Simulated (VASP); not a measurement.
# Which magnetic order does MnSb take?, part 2 of 3

Aim: compare collinear orders of MnSb. The start is a cell from a database of measured crystal structures.

VASP 6.6.1, plane waves and PAW; the level of theory is named at each step.

Still holding for the runs below: The magnetic state follows from one typed start and may not be the lowest. The k-mesh is coarse for a metal.

So far, largest spin moment in the PAW sphere (μB): step 2 (relax in the ferromagnetic state) 3.29. The relaxed cell has a = 4.104, c = 5.632 Å (conventional setting).

The database entry behind the starting cell differs from later determinations by our own check (a about 0.5 % long), so it need not match the best structure at ambient conditions.

## (3) Magnetic order, start order fm, signs ++++

This step: PBE, spin-polarised, from parallel moments; plane waves and PAW (Sb, Mn) (VASP 6.6.1).

Each run starts from other signs of the moments at the same geometry and cutoff; gentle mixing helps it keep them. Any wave vector in a name is a fraction of the reciprocal vectors of the first cell as typed.

The input, INCAR:

```
SYSTEM = MnSb
PREC = Accurate
ENCUT = 350
EDIFF = 1E-06
NELM = 150
ISMEAR = 0
SIGMA = 0.05
LREAL = .FALSE.
ALGO = Normal
GGA = PE
NBANDS = 38
ISPIN = 2
MAGMOM = 0 0 0 0 4 4 4 4
LASPH = .TRUE.
LMAXMIX = 4
LORBIT = 11
LWAVE = .FALSE.
LCHARG = .TRUE.
AMIX = 0.2
BMIX = 1E-04
AMIX_MAG = 0.8
BMIX_MAG = 1E-04
```

The input, POSCAR:

```
MnSb
1.0
    4.1036164698      0.0000000000      0.0000000000
   -2.0518082349      3.5538361103      0.0000000000
    0.0000000000      0.0000000000     11.2632885427
Sb Mn
4 4
Direct
    0.6666666667      0.3333333333      0.3750000000
    0.6666666667      0.3333333333      0.8750000000
    0.3333333333      0.6666666667      0.1250000000
    0.3333333333      0.6666666667      0.6250000000
    0.0000000000      0.0000000000      0.2500000000
    0.0000000000      0.0000000000      0.7500000000
    0.0000000000      0.0000000000      0.0000000000
    0.0000000000      0.0000000000      0.5000000000
```

The input, KPOINTS:

```
Automatic mesh
0
Gamma
5 5 2
0 0 0
```

The projector-augmented-wave data sets are Sb and Mn (PBE family, release 64).

Launch:

```console
mpirun -np 1 vasp_std
```

The program printed:

```text
[... set-up lines as in an earlier step ...]
 entering main loop
       N       E                     dE             d eps       ncg     rms          rms(c)
DAV:   1     0.299986462085E+03    0.29999E+03   -0.13468E+04  1520   0.876E+02
DAV:   2    -0.288010706667E+02   -0.32879E+03   -0.31036E+03  1520   0.282E+02
DAV:   3    -0.552744343389E+02   -0.26473E+02   -0.24331E+02  2262   0.871E+01
DAV:   4    -0.563572871108E+02   -0.10829E+01   -0.10665E+01  2280   0.204E+01
DAV:   5    -0.563798011503E+02   -0.22514E-01   -0.22494E-01  2336   0.279E+00    0.196E+01
DAV:   6    -0.530873606190E+02    0.32924E+01   -0.23263E+01  2348   0.545E+01    0.128E+01
DAV:   7    -0.527505930151E+02    0.33677E+00   -0.18871E+00  2350   0.168E+01    0.871E+00
DAV:   8    -0.527471463035E+02    0.34467E-02   -0.32610E-01  2256   0.379E+00    0.621E+00
DAV:   9    -0.526975758023E+02    0.49571E-01   -0.25987E-01  2290   0.440E+00    0.311E+00
DAV:  10    -0.527088791024E+02   -0.11303E-01   -0.53431E-02  2146   0.232E+00    0.725E-01
DAV:  11    -0.527047913447E+02    0.40878E-02   -0.74255E-03  2180   0.646E-01    0.298E-01
DAV:  12    -0.527051648892E+02   -0.37354E-03   -0.13625E-03  2244   0.257E-01    0.171E-01
DAV:  13    -0.527048311076E+02    0.33378E-03   -0.85737E-04  2076   0.255E-01    0.582E-02
DAV:  14    -0.527048561542E+02   -0.25047E-04   -0.10706E-04  2148   0.830E-02    0.293E-02
DAV:  15    -0.527048568157E+02   -0.66156E-06   -0.13017E-05  2066   0.305E-02    0.145E-02
DAV:  16    -0.527048572605E+02   -0.44481E-06   -0.21608E-06  1382   0.126E-02
   1 F= -.52704857E+02 E0= -.52702944E+02  d E =-.382603E-02  mag=    13.1051
```

The job ended after 77 s (1 MPI rank of AMD EPYC 9R45, shared host; peak memory 0.25 GiB).

Parts of OUTCAR (step 3):

```text
  LATTYP: Found a hexagonal cell.
 ALAT       =     4.1036164698
 C/A-ratio  =     2.7447225211

 Found     10 irreducible k-points:

   k-points           NKPTS =     10   k-points in BZ     NKDIM =     10   number of bands    NBANDS=     38

   dimension x,y,z NGX =    28 NGY =   28 NGZ =   70
   dimension x,y,z NGXF=    56 NGYF=   56 NGZF=  140

   ENCUT  =  350.0 eV  25.72 Ry    5.07 a.u.   6.26  6.26 17.18*2*pi/ulx,y,z

   NELECT =      48.0000    total number of electrons

 E-fermi :   7.3147

 spin component 1
 k-point     1 :       0.0000    0.0000    0.0000
  band No.  band energies     occupation
    ...
     23       5.5545      1.00000
     24       5.5545      1.00000
     25       6.9184      1.00000
     26       6.9184      1.00000
     27       7.0491      1.00000
     28       7.8260      0.00000
     29       7.8260      0.00000
     30       9.1781      0.00000
     31       9.1781      0.00000
     32       9.1781      0.00000
    ...

 k-point     2 :       0.2000   -0.0000    0.0000
  band No.  band energies     occupation
    ...
     25       5.8482      1.00000
     26       6.7824      1.00000
     27       6.7889      1.00000
     28       6.7889      1.00000
     29       6.8920      1.00000
     30       8.0140      0.00000
     31       8.0140      0.00000
     32       8.2522      0.00000
     33       8.4377      0.00000
     34       8.4377      0.00000
    ...

 k-point     3 :       0.4000    0.0000    0.0000
  band No.  band energies     occupation
    ...
     26       5.4645      1.00000
     27       5.4645      1.00000
     28       5.5488      1.00000
     29       6.0083      1.00000
     30       6.8660      1.00000
     31       7.6168      0.00000
     32       7.6168      0.00000
     33       8.4378      0.00000
     34       8.5430      0.00000
     35       8.5430      0.00000
    ...

 k-point     4 :       0.2000    0.2000    0.0000
  band No.  band energies     occupation
    ...
     27       6.0257      1.00000
     28       6.0257      1.00000
     29       6.4701      1.00000
     30       6.4701      1.00000
     31       6.5543      1.00000
     32       8.4904      0.00000
     33       8.5176      0.00000
     34       8.6917      0.00000
     35       9.3873      0.00000
     36       9.3873      0.00000
    ...

  Total       -0.0861453     -0.0861453     -0.0733335     -0.0000000      0.0000000      0.0000000
  in kB       -0.8402583     -0.8402583     -0.7152925     -0.0000000      0.0000000      0.0000000
  external PRESSURE =      -0.7986030 kB  Pullay stress =       0.0000000 kB

  energy-cutoff  :      350.00
  volume of cell :      164.26
      direct lattice vectors                 reciprocal lattice vectors
     4.103616470  0.000000000  0.000000000     0.243687491  0.140693038  0.000000000
    -2.051808235  3.553836110  0.000000000     0.000000000  0.281386077  0.000000000
     0.000000000  0.000000000 11.263288543     0.000000000  0.000000000  0.088784017

 POSITION                                       TOTAL-FORCE (eV/Angst)
 -----------------------------------------------------------------------------------
      2.05181      1.18461      4.22373        -0.000000      0.000000     -0.000000
      2.05181      1.18461      9.85538        -0.000000     -0.000000     -0.000000
     -0.00000      2.36922      1.40791         0.000000     -0.000000     -0.000000
     -0.00000      2.36922      7.03956         0.000000     -0.000000     -0.000000
      0.00000      0.00000      2.81582        -0.000000      0.000000      0.000000
      0.00000      0.00000      8.44747        -0.000000      0.000000      0.000000
      0.00000      0.00000      0.00000        -0.000000      0.000000     -0.000000
      0.00000      0.00000      5.63164        -0.000000      0.000000     -0.000000
 -----------------------------------------------------------------------------------
    total drift:                               -0.000000      0.000000      0.000000

  FREE ENERGIE OF THE ION-ELECTRON SYSTEM (eV)
  ---------------------------------------------------
  free  energy   TOTEN  =       -52.7048572605 eV

  energy  without entropy=      -52.7010312287  energy(sigma->0) =      -52.70294424

 total charge
# of ion       s       p       d       tot
------------------------------------------
    1        1.142   1.280   0.046   2.468
    2        1.142   1.280   0.046   2.468
    3        1.142   1.280   0.046   2.468
    4        1.142   1.280   0.046   2.468
    5        0.287   0.281   5.043   5.611
    6        0.287   0.281   5.043   5.611
    7        0.287   0.281   5.043   5.611
    8        0.287   0.281   5.043   5.611
--------------------------------------------------
tot          5.715   6.242  20.357  32.314

 magnetization (x)
# of ion       s       p       d       tot
------------------------------------------
    1        0.013  -0.140   0.007  -0.120
    2        0.013  -0.140   0.007  -0.120
    3        0.013  -0.140   0.007  -0.120
    4        0.013  -0.140   0.007  -0.120
    5        0.037   0.025   3.233   3.295
    6        0.037   0.025   3.233   3.295
    7        0.037   0.025   3.233   3.295
    8        0.037   0.025   3.233   3.295
--------------------------------------------------
tot          0.200  -0.460  12.958  12.699

[... 2 parts as in an earlier step ...]

[... 11 further parts left out ...]
```

Numbers from this step:

```yaml
electronic_steps: 16
free_energy_toten: -52.7049 eV
energy_at_zero_smearing: -52.7029 eV
fermi_energy: 7.315 eV
moment_of_the_cell_from_the_last_line_of_the_log: 13.11 μB
```

Spin density in the ac plane at fractional y = 0.000, with atoms of Mn within 0.2 Å of it.

Values in e/Å³, 24 rows by 14 columns, each cell a mean:
```
2.6 1.8 0.6 0.2 0.0 0.0 0.0 0.0 0.0 0.0 0.1 0.2 1.0 2.1
0.4 0.3 0.1 0.0 0.0 0.0 0.0 0.0 0.0 0.0 0.0 0.1 0.2 0.3
0.0 0.0 0.0 0.0 0.0 0.0 0.0 0.0 0.0 0.0 0.0 0.0 0.0 0.0
0.1 0.1 0.0 0.0 0.0 0.0 0.0 0.0 0.0 0.0 0.0 0.0 0.0 0.1
1.0 0.7 0.2 0.1 0.0 0.0 0.0 0.0 0.0 0.0 0.0 0.1 0.4 0.8
3.7 2.6 0.8 0.2 0.1 0.0 0.0 0.0 0.0 0.0 0.1 0.3 1.4 3.0
2.7 1.9 0.6 0.2 0.0 0.0 0.0 0.0 0.0 0.0 0.1 0.2 1.0 2.1
0.4 0.3 0.1 0.0 0.0 0.0 0.0 0.0 0.0 0.0 0.0 0.1 0.2 0.3
0.0 0.0 0.0 0.0 0.0 0.0 0.0 0.0 0.0 0.0 0.0 0.0 0.0 0.0
0.1 0.0 0.0 0.0 0.0 0.0 0.0 0.0 0.0 0.0 0.0 0.0 0.0 0.1
1.1 0.7 0.2 0.1 0.0 0.0 0.0 0.0 0.0 0.0 0.0 0.1 0.4 0.8
3.7 2.6 0.8 0.2 0.1 0.0 0.0 0.0 0.0 0.0 0.1 0.3 1.4 3.0
2.7 1.9 0.6 0.2 0.0 0.0 0.0 0.0 0.0 0.0 0.1 0.2 1.0 2.2
0.4 0.3 0.1 0.0 0.0 0.0 0.0 0.0 0.0 0.0 0.0 0.1 0.2 0.3
0.0 0.0 0.0 0.0 0.0 0.0 0.0 0.0 0.0 0.0 0.0 0.0 0.0 0.0
0.1 0.0 0.0 0.0 0.0 0.0 0.0 0.0 0.0 0.0 0.0 0.0 0.0 0.0
1.1 0.8 0.3 0.1 0.0 0.0 0.0 0.0 0.0 0.0 0.0 0.1 0.4 0.9
3.7 2.6 0.8 0.2 0.1 0.0 0.0 0.0 0.0 0.0 0.1 0.3 1.4 3.0
2.7 1.9 0.6 0.2 0.0 0.0 0.0 0.0 0.0 0.0 0.1 0.2 1.0 2.2
0.4 0.3 0.1 0.0 0.0 0.0 0.0 0.0 0.0 0.0 0.0 0.1 0.2 0.3
0.0 0.0 0.0 0.0 0.0 0.0 0.0 0.0 0.0 0.0 0.0 0.0 0.0 0.0
0.1 0.1 0.0 0.0 0.0 0.0 0.0 0.0 0.0 0.0 0.0 0.0 0.0 0.1
1.1 0.8 0.3 0.1 0.0 0.0 0.0 0.0 0.0 0.0 0.0 0.1 0.4 0.9
3.7 2.6 0.8 0.2 0.1 0.0 0.0 0.0 0.0 0.0 0.1 0.3 1.4 3.0
```
Columns run along a (4.1 Å), rows up along c (11.3 Å). Atoms in or near the plane, at fractional coordinates: Mn at (0.00, 0.25), Mn at (0.00, 0.75), Mn at (0.00, 0.00), Mn at (0.00, 0.50).

Valence density in the ac plane at fractional y = 0.000, with atoms of Mn within 0.2 Å of it. It is the smooth field of the valence electrons, not physical close to the nuclei.

Ten steps, logarithmic in the rise over the least value, from '_' (0.1 e/Å³) to '@' (5.4 e/Å³), each cell a mean:
```
@@%%++--..__________::--##%%
++==--::..............::--++
::::......::::::::......::::
--::::......::::........::--
##**==::..............::++**
@@@@**--..__________::==##@@
@@%%++--..__________::--##%%
++==--::..............::--++
::::......::::::::........::
--::::......::::........::::
##**==::..............::++##
@@@@**--..__________::==##@@
@@%%++--..__________::--##%%
++==--::..............::--++
::::......::::::::........::
--::::......::::::......::::
##**==::..............::++##
@@@@**--..__________::==##@@
@@%%++--..__________::--##%%
++==--::..............::--++
::::......::::::::......::::
--::::......::::........::--
##**==::..............::++##
@@@@**--..__________::==##@@
```
Columns run along a (4.1 Å), rows up along c (11.3 Å). Atoms in or near the plane, at fractional coordinates: Mn at (0.00, 0.25), Mn at (0.00, 0.75), Mn at (0.00, 0.00), Mn at (0.00, 0.50).

The largest moment at the end is 3.29 μB, and the moments of the cell sum to 13.11 μB.

## (4) Magnetic order, start order AFM 1, signs ++--

This step: PBE, spin-polarised, from moments of both signs; plane waves and PAW (Sb, Mn) (VASP 6.6.1).

INCAR, as its differences from that of step 3:

```diff
@@ -12,3 +12,3 @@
 ISPIN = 2
-MAGMOM = 0 0 0 0 4 4 4 4
+MAGMOM = 0 0 0 0 4 4 -4 -4
 LASPH = .TRUE.
```

POSCAR is that of step 3.

KPOINTS is that of step 3.

Launch:

```console
mpirun -np 1 vasp_std
```

The program printed:

```text
[... set-up lines as in an earlier step ...]
 entering main loop
       N       E                     dE             d eps       ncg     rms          rms(c)
DAV:   1     0.300067703435E+03    0.30007E+03   -0.13070E+04  1520   0.858E+02
DAV:   2    -0.291045686134E+02   -0.32917E+03   -0.30886E+03  1520   0.283E+02
DAV:   3    -0.553542037217E+02   -0.26250E+02   -0.24082E+02  2262   0.900E+01
DAV:   4    -0.564991553749E+02   -0.11450E+01   -0.11188E+01  2312   0.222E+01
DAV:   5    -0.565260978374E+02   -0.26942E-01   -0.26885E-01  2366   0.361E+00    0.196E+01
DAV:   6    -0.527452935176E+02    0.37808E+01   -0.22285E+01  2348   0.583E+01    0.123E+01
DAV:   7    -0.523366232350E+02    0.40867E+00   -0.22537E+00  2370   0.193E+01    0.826E+00
DAV:   8    -0.523370160651E+02   -0.39283E-03   -0.34060E-01  2244   0.321E+00    0.575E+00
DAV:   9    -0.522975053524E+02    0.39511E-01   -0.26807E-01  2466   0.589E+00    0.257E+00
DAV:  10    -0.523087852587E+02   -0.11280E-01   -0.37311E-02  2090   0.189E+00    0.984E-01
DAV:  11    -0.523015482949E+02    0.72370E-02   -0.14299E-02  2152   0.963E-01    0.281E-01
DAV:  12    -0.523018462501E+02   -0.29796E-03   -0.25918E-03  2194   0.378E-01    0.110E-01
DAV:  13    -0.523018590314E+02   -0.12781E-04   -0.46850E-04  1900   0.247E-01    0.606E-02
DAV:  14    -0.523018673820E+02   -0.83506E-05   -0.41277E-05  1984   0.522E-02    0.309E-02
DAV:  15    -0.523018703428E+02   -0.29608E-05   -0.50796E-06  1724   0.177E-02    0.205E-02
DAV:  16    -0.523018727472E+02   -0.24044E-05   -0.34042E-06  1564   0.149E-02    0.101E-02
DAV:  17    -0.523018713399E+02    0.14073E-05   -0.35139E-07  1030   0.794E-03    0.297E-03
DAV:  18    -0.523018707217E+02    0.61822E-06   -0.17103E-07   994   0.484E-03
   1 F= -.52301871E+02 E0= -.52300604E+02  d E =-.253344E-02  mag=    -0.0000
```

Elapsed: 81 s, on 1 MPI rank; peak memory 0.25 GiB.

OUTCAR, selected parts (step 4):

```text
 Found     10 irreducible k-points:

   NELECT =      48.0000    total number of electrons

 E-fermi :   7.3330

 spin component 1
 k-point     1 :       0.0000    0.0000    0.0000
  band No.  band energies     occupation
    ...
     17       5.5281      1.00000
     18       5.5281      1.00000
     19       6.4477      1.00000
     20       6.4477      1.00000
     21       6.7774      1.00000
     22       7.7150      0.00000
     23       7.7150      0.00000
     24       7.8712      0.00000
     25       7.8712      0.00000
     26       8.0148      0.00000
    ...

 k-point     2 :       0.2000   -0.0000    0.0000
  band No.  band energies     occupation
    ...
     19       5.8407      1.00000
     20       6.2014      1.00000
     21       6.4067      1.00000
     22       6.5281      1.00000
     23       7.2307      0.99810
     24       7.3658      0.17728
     25       7.8539      0.00000
     26       7.9537      0.00000
     27       8.0645      0.00000
     28       8.2934      0.00000
    ...

 k-point     3 :       0.4000    0.0000    0.0000
  band No.  band energies     occupation
    ...
     20       5.3939      1.00000
     21       5.4778      1.00000
     22       5.8568      1.00000
     23       6.9034      1.00000
     24       7.0780      1.00000
     25       7.4446      0.00080
     26       7.5511      0.00000
     27       8.0474      0.00000
     28       8.2241      0.00000
     29       8.2474      0.00000
    ...

 k-point     4 :       0.2000    0.2000    0.0000
  band No.  band energies     occupation
    ...
     20       5.5704      1.00000
     21       5.6595      1.00000
     22       6.4694      1.00000
     23       6.7786      1.00000
     24       7.0014      1.00000
     25       7.6018      0.00000
     26       7.6445      0.00000
     27       8.0432      0.00000
     28       8.0842      0.00000
     29       8.2091      0.00000
    ...

  Total       -1.7127179     -1.7127179      0.3218299     -0.0000000      0.0000000      0.0000000
  in kB      -16.7057916    -16.7057916      3.1391176     -0.0000000      0.0000000      0.0000000
  external PRESSURE =     -10.0908219 kB  Pullay stress =       0.0000000 kB

 POSITION                                       TOTAL-FORCE (eV/Angst)
 -----------------------------------------------------------------------------------
      2.05181      1.18461      4.22373         0.000000     -0.000000      0.000000
      2.05181      1.18461      9.85538         0.000000     -0.000000      0.000000
     -0.00000      2.36922      1.40791        -0.000000      0.000000      0.000000
     -0.00000      2.36922      7.03956        -0.000000     -0.000000      0.000000
      0.00000      0.00000      2.81582        -0.000000      0.000000     -0.000000
      0.00000      0.00000      8.44747        -0.000000      0.000000     -0.000000
      0.00000      0.00000      0.00000        -0.000000     -0.000000     -0.000000
      0.00000      0.00000      5.63164        -0.000000     -0.000000     -0.000000
 -----------------------------------------------------------------------------------
    total drift:                               -0.000000      0.000000      0.000000

  FREE ENERGIE OF THE ION-ELECTRON SYSTEM (eV)
  ---------------------------------------------------
  free  energy   TOTEN  =       -52.3018707217 eV

  energy  without entropy=      -52.2993372841  energy(sigma->0) =      -52.30060400

 total charge
# of ion       s       p       d       tot
------------------------------------------
    1        1.134   1.278   0.050   2.461
    2        1.134   1.278   0.050   2.461
    3        1.134   1.278   0.050   2.461
    4        1.134   1.278   0.050   2.461
    5        0.286   0.281   5.049   5.616
    6        0.286   0.281   5.049   5.616
    7        0.286   0.281   5.049   5.616
    8        0.286   0.281   5.049   5.616
--------------------------------------------------
tot          5.679   6.236  20.395  32.309

 magnetization (x)
# of ion       s       p       d       tot
------------------------------------------
    1        0.000   0.000   0.000   0.000
    2        0.000   0.000   0.000   0.000
    3        0.000   0.000   0.000   0.000
    4        0.000   0.000   0.000   0.000
    5        0.039   0.040   3.103   3.182
    6        0.039   0.040   3.103   3.182
    7       -0.039  -0.040  -3.103  -3.182
    8       -0.039  -0.040  -3.103  -3.182
--------------------------------------------------
tot         -0.000  -0.000   0.000   0.000

[... 9 parts as in an earlier step ...]

[... 4 further parts left out ...]
```

Numbers from this step:

```
electronic steps        : 18
free energy (TOTEN)     : -52.3019 eV
energy at zero smearing : -52.3006 eV
Fermi energy            : 7.333 eV
```

Spin moment in the PAW sphere by atom:

```
atom  spin moment in the PAW sphere (μB)
 Sb1                                0.00
 Sb2                                0.00
 Sb3                                0.00
 Sb4                                0.00
 Mn5                                3.18
 Mn6                                3.18
 Mn7                               -3.18
 Mn8                               -3.18
```

Spin density in the ac plane at fractional y = 0.000, with atoms of Mn within 0.2 Å of it.

Values in e/Å³, 24 rows by 14 columns, each cell a mean:
```
-2.6 -1.8 -0.5 -0.2  0.0  0.0  0.0  0.0  0.0  0.0 -0.1 -0.2 -1.0 -2.0
-0.5 -0.3 -0.1 -0.1  0.0  0.0  0.0  0.0  0.0  0.0  0.0 -0.1 -0.2 -0.4
 0.0  0.0  0.0  0.0  0.0  0.0  0.0  0.0  0.0  0.0  0.0  0.0  0.0  0.0
 0.1  0.1  0.0  0.0  0.0  0.0  0.0  0.0  0.0  0.0  0.0  0.0  0.1  0.1
 1.1  0.7  0.2  0.1  0.0  0.0  0.0  0.0  0.0  0.0  0.0  0.1  0.4  0.9
 3.6  2.5  0.8  0.2  0.0  0.0  0.0  0.0  0.0  0.0  0.1  0.3  1.4  2.8
 2.6  1.8  0.6  0.2  0.0  0.0  0.0  0.0  0.0  0.0  0.1  0.2  1.0  2.1
 0.5  0.3  0.1  0.1  0.0  0.0  0.0  0.0  0.0  0.0  0.0  0.1  0.2  0.4
 0.0  0.0  0.0  0.0  0.0  0.0  0.0  0.0  0.0  0.0  0.0  0.0  0.0  0.0
-0.1 -0.1  0.0  0.0  0.0  0.0  0.0  0.0  0.0  0.0  0.0  0.0 -0.1 -0.1
-1.1 -0.7 -0.2 -0.1  0.0  0.0  0.0  0.0  0.0  0.0  0.0 -0.1 -0.4 -0.9
-3.6 -2.5 -0.8 -0.2  0.0  0.0  0.0  0.0  0.0  0.0 -0.1 -0.3 -1.3 -2.8
-2.6 -1.8 -0.6 -0.2  0.0  0.0  0.0  0.0  0.0  0.0 -0.1 -0.2 -1.0 -2.1
-0.4 -0.3 -0.1  0.0  0.0  0.0  0.0  0.0  0.0  0.0  0.0 -0.1 -0.2 -0.3
 0.0  0.0  0.0  0.0  0.0  0.0  0.0  0.0  0.0  0.0  0.0  0.0  0.0  0.0
 0.1  0.1  0.0  0.0  0.0  0.0  0.0  0.0  0.0  0.0  0.0  0.0  0.1  0.1
 1.1  0.8  0.2  0.1  0.0  0.0  0.0  0.0  0.0  0.0  0.0  0.1  0.4  0.9
 3.5  2.4  0.8  0.2  0.0  0.0  0.0  0.0  0.0  0.0  0.1  0.3  1.3  2.8
 2.6  1.8  0.6  0.2  0.0  0.0  0.0  0.0  0.0  0.0  0.1  0.2  1.0  2.1
 0.4  0.3  0.1  0.0  0.0  0.0  0.0  0.0  0.0  0.0  0.0  0.1  0.2  0.3
 0.0  0.0  0.0  0.0  0.0  0.0  0.0  0.0  0.0  0.0  0.0  0.0  0.0  0.0
-0.1 -0.1  0.0  0.0  0.0  0.0  0.0  0.0  0.0  0.0  0.0  0.0 -0.1 -0.1
-1.1 -0.8 -0.2 -0.1  0.0  0.0  0.0  0.0  0.0  0.0  0.0 -0.1 -0.4 -0.9
-3.6 -2.5 -0.8 -0.2  0.0  0.0  0.0  0.0  0.0  0.0 -0.1 -0.3 -1.3 -2.8
```
Columns run along a (4.1 Å), rows up along c (11.3 Å). Atoms in or near the plane, at fractional coordinates: Mn at (0.00, 0.25), Mn at (0.00, 0.75), Mn at (0.00, 0.00), Mn at (0.00, 0.50).

Valence density in the ac plane at fractional y = 0.000, with atoms of Mn within 0.2 Å of it. It is the smooth field of the valence electrons, not physical close to the nuclei.

Ten steps, logarithmic in the rise over the least value, from '0' (0.1 e/Å³) to '9' (5.4 e/Å³), each cell a mean:
```
98531000002378
54321111111235
22111222221112
32211122211122
76421111111256
99631000002479
98531000002378
54321111111235
22111222221112
22211122211122
76421111111356
99631000002479
98531000002378
54321111111234
22111222221112
22211122211122
76421111111357
99631000002479
98531000002378
54321111111234
22111222221112
32211122211122
76421111111356
99631000002479
```
Columns run along a (4.1 Å), rows up along c (11.3 Å). Atoms in or near the plane, at fractional coordinates: Mn at (0.00, 0.25), Mn at (0.00, 0.75), Mn at (0.00, 0.00), Mn at (0.00, 0.50).

The largest moment at the end is 3.18 μB, and the moments of the cell sum to 0.00 μB.

[end of part 2 of 3]

[Lines on the potential files, build, host, timing and source positions are cut from VASP's logs without a mark.]

[Logs are printed without paths, hosts, clocks, repeated set-up lines and the standing remarks that a program may print on its own settings, such as how far it seeks lower states.]

[Hosts, paths, dates, database ids (printed as entryN), source tags and the programs' standing remarks are cut or masked in the printed files.]

[Runs that stopped without an error message from VASP are left out.]

[In band tables of VASP the shares of atoms and orbitals are scaled to a sum of 1 inside the atoms' spheres.]
